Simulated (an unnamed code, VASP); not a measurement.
# Cross-check of SrMn2As2 between VASP and the unnamed code, part 2 of 2

Wanted: the spread between two codes on one cell, functional and k mesh.

VASP 6.6.1 and the unnamed code.

So far: The structure; VASP: relaxation of cell and atoms, PBEsol.

## Step 3: unnamed code: relaxation of cell and atoms, PBEsol

Level of this step: the unnamed code beside VASP: Kohn-Sham DFT, plane waves, PBEsol (unnamed code).

The unnamed code runs on its default PAW (the set named soft_2) files.

The same cell, functional, mesh and smearing now go to the unnamed code, which takes its cutoff from its data sets.

Contents of input.yaml:

```yaml
crystal:
  lattice:
    - [4.0763099881, 0.0, 0.0]
    - [-2.0381549941, 3.5301880034, 0.0]
    - [0.0, 0.0, 7.351467]
  atoms:
    - { symbol: Sr, position: [0.0, 0.0, 0.0] }
    - { symbol: As, position: [0.3333333333, 0.6666666667, 0.282043] }
    - { symbol: As, position: [0.6666666667, 0.3333333333, 0.717957] }
    - { symbol: Mn, position: [0.3333333333, 0.6666666667, 0.612317], spin: 4.0 }
    - { symbol: Mn, position: [0.6666666667, 0.3333333333, 0.387683], spin: -4.0 }
hamiltonian:
  xc: pbesol
  pseudopotentials: { kind: paw }
magnetization:
  spin_polarized: true
kpoints:
  mp_grid: { grid: [8, 8, 4] }
scf:
  occupations: { method: methfessel_paxton, width: 0.1 }
relax:
  f_tol: 0.01
  max_steps: 60
  cell: { stress_tol: 0.05 }
output:
  forces: true
  stress: true
```

Started as:

```sh
$ dft run input.yaml --threads 4 --pin off --max-ram 9216MiB --backend cpu --events-out ev --progress --plain --runs-dir out
```

Numbers of over 12 decimals in the logs are rounded to 6 here.

The program printed:

```text
Engine: dft, aarch64-unknown-linux-gnu
Pseudopotentials: kind: paw
Pseudopotential: Sr, paw, valence charge 10, recommended cutoff 420 eV (normal), Sr.paw
Pseudopotential: As, paw, valence charge 15, recommended cutoff 420 eV (normal), As.paw
Pseudopotential: Mn, paw, valence charge 15, recommended cutoff 420 eV (normal), Mn.paw
Functional definition: PBEsol
  exchange = pbesol_x
  correlation = pbesol_c
Crystal: 5 atoms, lattice volume = 105.789 Å³
Basis set: ecut = 420 eV, 2053 PW (Γ), exchange–correlation on 60×60×100 points (8 copies of the dense FFT grid, shifted against one another)
Bands: 47, of which v1, the nominal top of the filled ones, is band 35 counted from 1 (34 counted from 0)
Symmetry: 6 space group operations
Space group: P3m1 (ITA 156), of the structure as read, at distance tolerance 4.7e-5 Å
Magnetic group: BNS 164.87 (UNI 1317), of the structure as read, at distance tolerance 4.7e-5 Å
k-points: 35 of 256 (time reversal used)
Non-local potential: Sr, projectors of the file, l = 0: 3, l = 1: 2, l = 2: 2
Non-local potential: As, projectors of the file, l = 0: 2, l = 1: 2, l = 2: 3, l = 3: 1
Non-local potential: Mn, projectors of the file, l = 0: 3, l = 1: 2, l = 2: 3, l = 3: 1
PAW form: soft (Blöchl's): semilocal exchange-correlation on the pseudo side does not see the compensation charge
PAW frozen core: Sr, regenerated for the run's functional, and the local potential with it (the file was generated under x = pbe(κ = 0.804, μ = 0.219515), c = pbe(β = 0.066725))
PAW frozen core: As, regenerated for the run's functional, and the local potential with it (the file was generated under x = pbe(κ = 0.804, μ = 0.219515), c = pbe(β = 0.066725))
PAW frozen core: Mn, regenerated for the run's functional, and the local potential with it (the file was generated under x = pbe(κ = 0.804, μ = 0.219515), c = pbe(β = 0.066725))
PAW one-centre angular grid: Sr, 110 points (default); XC on 64 Gauss nodes
PAW one-centre angular grid: As, 590 points (default); XC on 64 Gauss nodes
PAW one-centre angular grid: Mn, 590 points (default); XC on 64 Gauss nodes
Initial density: superposition of atomic densities (chi_scale 0.1, normalization cell, long waves kept (reshape's long-wave potential 0.12 eV rms))
Starting moments: Σ|m| = 8 μB on 2 of 5 sites
Starting magnetic order: antiferromagnet; an inversion exchanges its spin sublattices: spin-degenerate at every k-point
Initial wavefunctions: pseudopotential atomic-orbital guess
Functional: x = pbesol(κ = 0.804, μ = 0.123457), c = pbesol(β = 0.046)
SCF iter   1: F=—  HF=-20858.128877 eV  |F-HF|=—  |Δ(HF+E_count)|=         —  Δρ=2.06e-2 (↑2.06e-2 ↓2.06e-2)  dr2=4.56e0  dr2_m=3.48e-2  M=0.000 μB ∫|m|=8.010 μB  β_m=0.30  ethr=3.10e-3  ⟨swp⟩=7.4  Hψ=14788  notcnv=0  defer=27
Mixer restart at iter 1: flushing history
preconditioner: auto → Kerker (q_TF=auto, 2.547 Å⁻¹)  [metal: Δε(μ)=0.047 eV  Ē_g=9.726 eV  σ=0.100 eV  W_gap=0.26  n_scr=34 (ndim 8)  ℏωp=20.4 eV  f_vac=0.000  D(μ)=2.19/eV (n_scr^D=10)]
spin=Collinear: Kerker preconditioning applied to the charge; magnetization (m = ρ↑ − ρ↓) channel mixes plain (no charge-response kernel on spin).
SCF iter   2: F=—  HF=-20858.112072 eV  |F-HF|=—  |Δ(HF+E_count)|=   1.68e-2  Δρ=1.59e-2 (↑1.59e-2 ↓1.59e-2)  dr2=2.82e0  dr2_m=2.01e-2  M=-0.000 μB ∫|m|=7.976 μB  β_m=0.65  ethr=3.10e-3  ⟨swp⟩=2.0  Hψ=4248  notcnv=0  defer=420
SCF iter   3: F=—  HF=-20858.269524 eV  |F-HF|=—  |Δ(HF+E_count)|=   1.57e-1  Δρ=6.90e-3 (↑6.90e-3 ↓6.89e-3)  dr2=1.35e-1  dr2_m=2.80e-2  M=0.000 μB ∫|m|=7.785 μB  β_m=0.73  ethr=3.10e-3  ⟨swp⟩=2.7  Hψ=4911  notcnv=0  defer=422
SCF iter   4: F=—  HF=-20858.274081 eV  |F-HF|=—  |Δ(HF+E_count)|=         —  Δρ=7.35e-3 (↑7.34e-3 ↓7.35e-3)  dr2=4.32e-2  dr2_m=4.54e-2  M=0.000 μB ∫|m|=7.597 μB  β_m=0.73  ethr=1.93e-4  ⟨swp⟩=2.2  Hψ=6120  notcnv=0  defer=414
Mixer restart at iter 4: flushing history
SCF iter   5: F=—  HF=-20858.260130 eV  |F-HF|=—  |Δ(HF+E_count)|=   1.40e-2  Δρ=2.64e-3 (↑2.64e-3 ↓2.63e-3)  dr2=2.15e-2  dr2_m=4.47e-3  M=-0.000 μB ∫|m|=7.582 μB  β_m=0.86  ethr=6.17e-5  ⟨swp⟩=2.2  Hψ=5542  notcnv=0  defer=414
SCF iter   6: F=—  HF=-20858.258769 eV  |F-HF|=—  |Δ(HF+E_count)|=   1.36e-3  Δρ=2.35e-3 (↑2.32e-3 ↓2.35e-3)  dr2=1.57e-2  dr2_m=8.77e-4  M=0.000 μB ∫|m|=7.567 μB  β_m=0.70  ethr=3.07e-5  ⟨swp⟩=2.0  Hψ=5532  notcnv=0  defer=414
SCF iter   7: F=—  HF=-20858.256196 eV  |F-HF|=—  |Δ(HF+E_count)|=   2.57e-3  Δρ=7.37e-4 (↑7.37e-4 ↓7.37e-4)  dr2=2.11e-3  dr2_m=3.45e-4  M=0.000 μB ∫|m|=7.582 μB  β_m=0.85  ethr=2.24e-5  ⟨swp⟩=2.0  Hψ=6024  notcnv=0  defer=414
SCF iter   8: F=—  HF=-20858.256394 eV  |F-HF|=—  |Δ(HF+E_count)|=   1.98e-4  Δρ=4.09e-4 (↑4.09e-4 ↓4.06e-4)  dr2=8.81e-4  dr2_m=6.93e-5  M=-0.000 μB ∫|m|=7.585 μB  β_m=0.74  ethr=3.02e-6  ⟨swp⟩=2.1  Hψ=4984  notcnv=0  defer=414
SCF iter   9: F=—  HF=-20858.256114 eV  |F-HF|=—  |Δ(HF+E_count)|=   2.80e-4  Δρ=1.85e-4 (↑1.85e-4 ↓1.84e-4)  dr2=1.94e-4  dr2_m=9.22e-6  M=-0.000 μB ∫|m|=7.591 μB  β_m=0.87  ethr=1.26e-6  ⟨swp⟩=2.0  Hψ=5108  notcnv=0  defer=414
[...]
SCF iter  14: F=—  HF=-20858.248855 eV  |F-HF|=—  |Δ(HF+E_count)|=   1.55e-7  S|Δr|=    0.00e0  Δρ=1.15e-5 (↑1.15e-5 ↓1.09e-5)  dr2=7.55e-7  dr2_m=1.81e-8  M=0.000 μB ∫|m|=7.590 μB  β_m=0.67  ethr=4.69e-9  ⟨swp⟩=1.9  Hψ=3225  notcnv=0  defer=414
SCF iter  15: F=—  HF=-20858.248855 eV  |F-HF|=—  |Δ(HF+E_count)|=   6.99e-8  S|Δr|=    0.00e0  Δρ=3.57e-6 (↑3.57e-6 ↓3.25e-6)  dr2=1.76e-7  dr2_m=3.91e-9  M=0.000 μB ∫|m|=7.590 μB  β_m=0.71  ethr=1.08e-9  ⟨swp⟩=2.0  Hψ=3606  notcnv=0  defer=414
SCF iter  16: F=-20858.248855 eV  HF=-20858.248855 eV  |F-HF|=2.17e-8  |Δ(HF+E_count)|=   2.22e-8  S|Δr|=    0.00e0  Δρ=1.89e-6 (↑1.89e-6 ↓1.81e-6)  dr2=3.16e-8  dr2_m=1.53e-9  M=0.000 μB ∫|m|=7.590 μB  ethr=1.43e-10  ⟨swp⟩=4.0  Hψ=9215  notcnv=0
SCF 1 converged in 16 iterations: F = -20858.248855 eV  dr2 = 3.16e-8
  greatest PAW one-centre occupation: 1.002 electrons in one spin orbital (limit 2), on the Mn atom at site 3 (counted from 0), in its partial waves of l = 1
relax step   1: F+E_penalty+E_count = -20858.24885464 eV  Δ(F+E_penalty+E_count) = +0.000e0 eV  max|allowed force component| = 3.471e-1 eV/Å  Δτ_max = 0.0000 Å  P = -0.472 GPa  Ω = 105.789 Å³  (16 SCF iters, dr2 threshold 1.00e-7 eV, accepted)
[...]
relax step   2: F+E_penalty+E_count = -20858.28451952 eV  Δ(F+E_penalty+E_count) = -3.566e-2 eV  max|allowed force component| = 1.874e-1 eV/Å  Δτ_max = 0.0331 Å  P = +0.447 GPa  Ω = 104.346 Å³  energy of the carried Pulay correction = +2.044e-4 eV  (10 SCF iters, dr2 threshold 5.00e-7 eV, accepted)
[...]
relax step   3: F+E_penalty+E_count = -20858.28989378 eV  Δ(F+E_penalty+E_count) = -5.374e-3 eV  max|allowed force component| = 5.470e-2 eV/Å  Δτ_max = 0.0153 Å  P = +0.046 GPa  Ω = 105.376 Å³  energy of the carried Pulay correction = +5.819e-5 eV  (7 SCF iters, dr2 threshold 5.00e-7 eV, accepted)
[...]
relax step   4: F+E_penalty+E_count = -20858.29028467 eV  Δ(F+E_penalty+E_count) = -3.909e-4 eV  max|allowed force component| = 8.676e-3 eV/Å  Δτ_max = 0.0042 Å  P = +0.008 GPa  Ω = 105.380 Å³  energy of the carried Pulay correction = +5.764e-5 eV  (7 SCF iters, dr2 threshold 1.87e-7 eV, accepted)
[...]
relax step   5: F+E_penalty+E_count = -20858.29022774 eV  Δ(F+E_penalty+E_count) = +5.693e-5 eV  max|allowed force component| = 8.621e-3 eV/Å  Δτ_max = 0.0000 Å  P = +0.009 GPa  Ω = 105.380 Å³  stress off target by 2.65e-2 GPa  SCF on the basis re-selected at this cell (its energy is not comparable with the rows above)  (10 SCF iters)
basis re-selected at this cell: Δ(F+E_penalty+E_count) = +5.693e-5 eV, ΔP = +0.000 GPa vs the last step (what re-selecting the basis moved, of the pressure what is left beyond the Pulay correction that the steps carried, after the strain that the cell walked since its last selection, with what the two solves' SCF thresholds leave and, on support functions, any second-order correction that the steps lacked; it is no measure of the basis error at this ecutwfc). The dense FFT grid was sized anew with the basis: this SCF ran on 30×30×48 points, the steps before it on 30×30×50, so part of this shift can come from that change (see relax.cell in the input reference). [rest of the remark cut]
SCF converged after 10 iterations
Stability not checked: this state was not tested for a lower state beside it, because cold or Methfessel-Paxton smearing, or corrected tetrahedra, fill the levels in a way that the test cannot read (fill_not_monotonic; see scf.lower_state_search)
Magnetization: -0.0000 μB (35.0000 up, 35.0000 down)
Absolute magnetization: 7.6422 μB (∫|ρ↑−ρ↓|, with the PAW one-centre terms)
Spin contamination: 3.6999 ħ² per cell (⟨S²⟩ above its minimum at these occupations)
Per-site moments (μB) at R_I (Å): [(1.3161965382415082e-7, 1.279747), (0.00975018, 0.981934), (-0.00974985, 0.981935), (3.280989, 0.981934), (-3.280992, 0.981935)]
Free energy (F): -20858.290228 eV
Harris-Foulkes:  -20858.290228 eV  (|F-HF|=1.09e-11)
Internal energy: -20858.291052 eV  (E = F + TS)
E sigma→0 (E₀):  -20858.290434 eV
Entropy (-TS):   0.000824 eV (0.165 meV/atom)
Fermi energy:    11.023378 eV
--- Per-component energies (eV) ---
  E_band       = -1102.882937
  E_kinetic    = 1061.764974
  E_local      = -9886.999499  (includes V_loc(G=0)·N_el)
  E_nonlocal   = -636.287133
  E_hartree    = 4577.478065
  E_xc         = -554.534587
  E_vxc        = -609.953072  (∫ρ·V_xc dr)
  E_paw        = -8778.858980  (= ΣΔE_a)
  E_vpaw       = -186.364183  (= ΣTr[D̂ρ^β])
  E_aug_tail   = -0.000002  (compensation charges beyond the density's cutoff)
  E_ewald      = -6643.260396
  E_core_change = 2.406505  (= ΣΔE_core)
  E_smearing   = 0.000824  (= −TS)
  E_closure    = 0.000000  (closes the sum)
  Σ components = -20858.290228   (vs F -20858.290228, Δ=0.00e0)
--- Forces (eV/Å), atoms counted from 1 ---
  atom   1  Sr    -0.00000000    -0.00000000     0.00003285
  atom   2  As    -0.00000000    -0.00000000    -0.00862053
  atom   3  As     0.00000000    -0.00000000     0.00858704
  atom   4  Mn    -0.00000000     0.00000000    -0.00533232
  atom   5  Mn     0.00000000     0.00000000     0.00533329
  max |Σ_I F_I| component: 3.23e-7 eV/Å
--- Stress (GPa, compression-positive) ---
       -0.000249       0.000000       0.000000
        0.000000      -0.000249      -0.000000
        0.000000      -0.000000       0.026517
  P = ⅓ Tr σ = 0.0087 GPa (0.087 kbar)
--- Relaxed structure (4 steps of the walk, 4 accepted, 1 SCFs on fresh bases) ---
  F+E_penalty+E_count = -20858.29022774 eV   max|allowed force component| = 8.621e-3 eV/Å   (the final SCF, on the basis selected at the relaxed cell)
  cell:  # Å, volume = 105.3799 Å³
    - [4.120200, 2.917835057004439e-11, -1.5688521597158549e-18]
    - [-2.060100, 3.568198, 7.844260798938376e-19]
    - [-2.829364036025438e-18, 0, 7.167876]
  atoms:
    - { symbol: Sr, position: [0, 0, -6.957471908480194e-7] }
    - { symbol: As, position: [0.333333, 0.666667, 0.277846] }
    - { symbol: As, position: [0.666667, 0.333333, 0.722154] }
    - { symbol: Mn, position: [0.333333, 0.666667, 0.609945] }
    - { symbol: Mn, position: [0.666667, 0.333333, 0.390055] }
```

It took 46 s on 4 threads of Arm Neoverse V1, shared host; peak memory 0.62 GiB; 3 min of CPU time.

## Step 4: Differences

Known differences besides the PAW data sets themselves: both relaxations stop at a tolerance, which leaves soft axes loose, and VASP keeps its plane-wave basis; the data sets hold 70 valence electrons in the unnamed code (default PAW (the set named soft_2) files) and 46 in VASP; the cutoff is 420 eV in the unnamed code and 450 eV in VASP; the unnamed code makes its cores anew for this functional, VASP keeps those of its PBE data sets; VASP leaves aspherical gradient terms in its spheres out (LASPH is not set), the unnamed code keeps them; the unnamed code adds a Pulay correction to the stress that steers its cell, VASP none; site moments are counted in spheres of each program's own size. Total energies have different zeros and are not compared.

The two programs side by side:

| quantity | unnamed code | VASP | difference |
| --- | --- | --- | --- |
| volume (Å³) | 105.38 | 105.65 | -0.25 % |
| edge a after relaxation, in the typed setting (Å) | 4.120 | 4.124 | -0.09 % |
| edge c after relaxation, in the typed setting (Å) | 7.168 | 7.173 | -0.08 % |
| moment on Mn4 (μB) | 3.28 | 3.45 | -0.17 |
| moment on Mn5 (μB) | -3.28 | -3.45 | +0.17 |

The walks stopped with 0.01 GPa left in the unnamed code and -0.05 GPa in VASP; each walk ends within a tolerance, so the volume difference is uncertain by about these residues over the bulk modulus, most in soft cells.

## Step 5: What came out

```
difference in volume (relaxation of cell and atoms, PBEsol) : -0.25 %
```

**Reading.** The difference in volume is -0.25 % (relaxation of cell and atoms, PBEsol), within the 1.2 % picked in this series as the mark of a large difference, as far as the stopping tolerances let one tell. How closely two codes agree says nothing of how well the functional describes the real material.

[Lines on the potential files, build, host, timing and source positions are cut from VASP's logs without a mark.]

[Logs are printed without paths, hosts, clocks, repeated set-up lines and the standing remarks that a program may print on its own settings, such as how far it seeks lower states.]

[Hosts, paths, dates, database ids (printed as entryN), source tags and the programs' standing remarks are cut or masked in the printed files.]
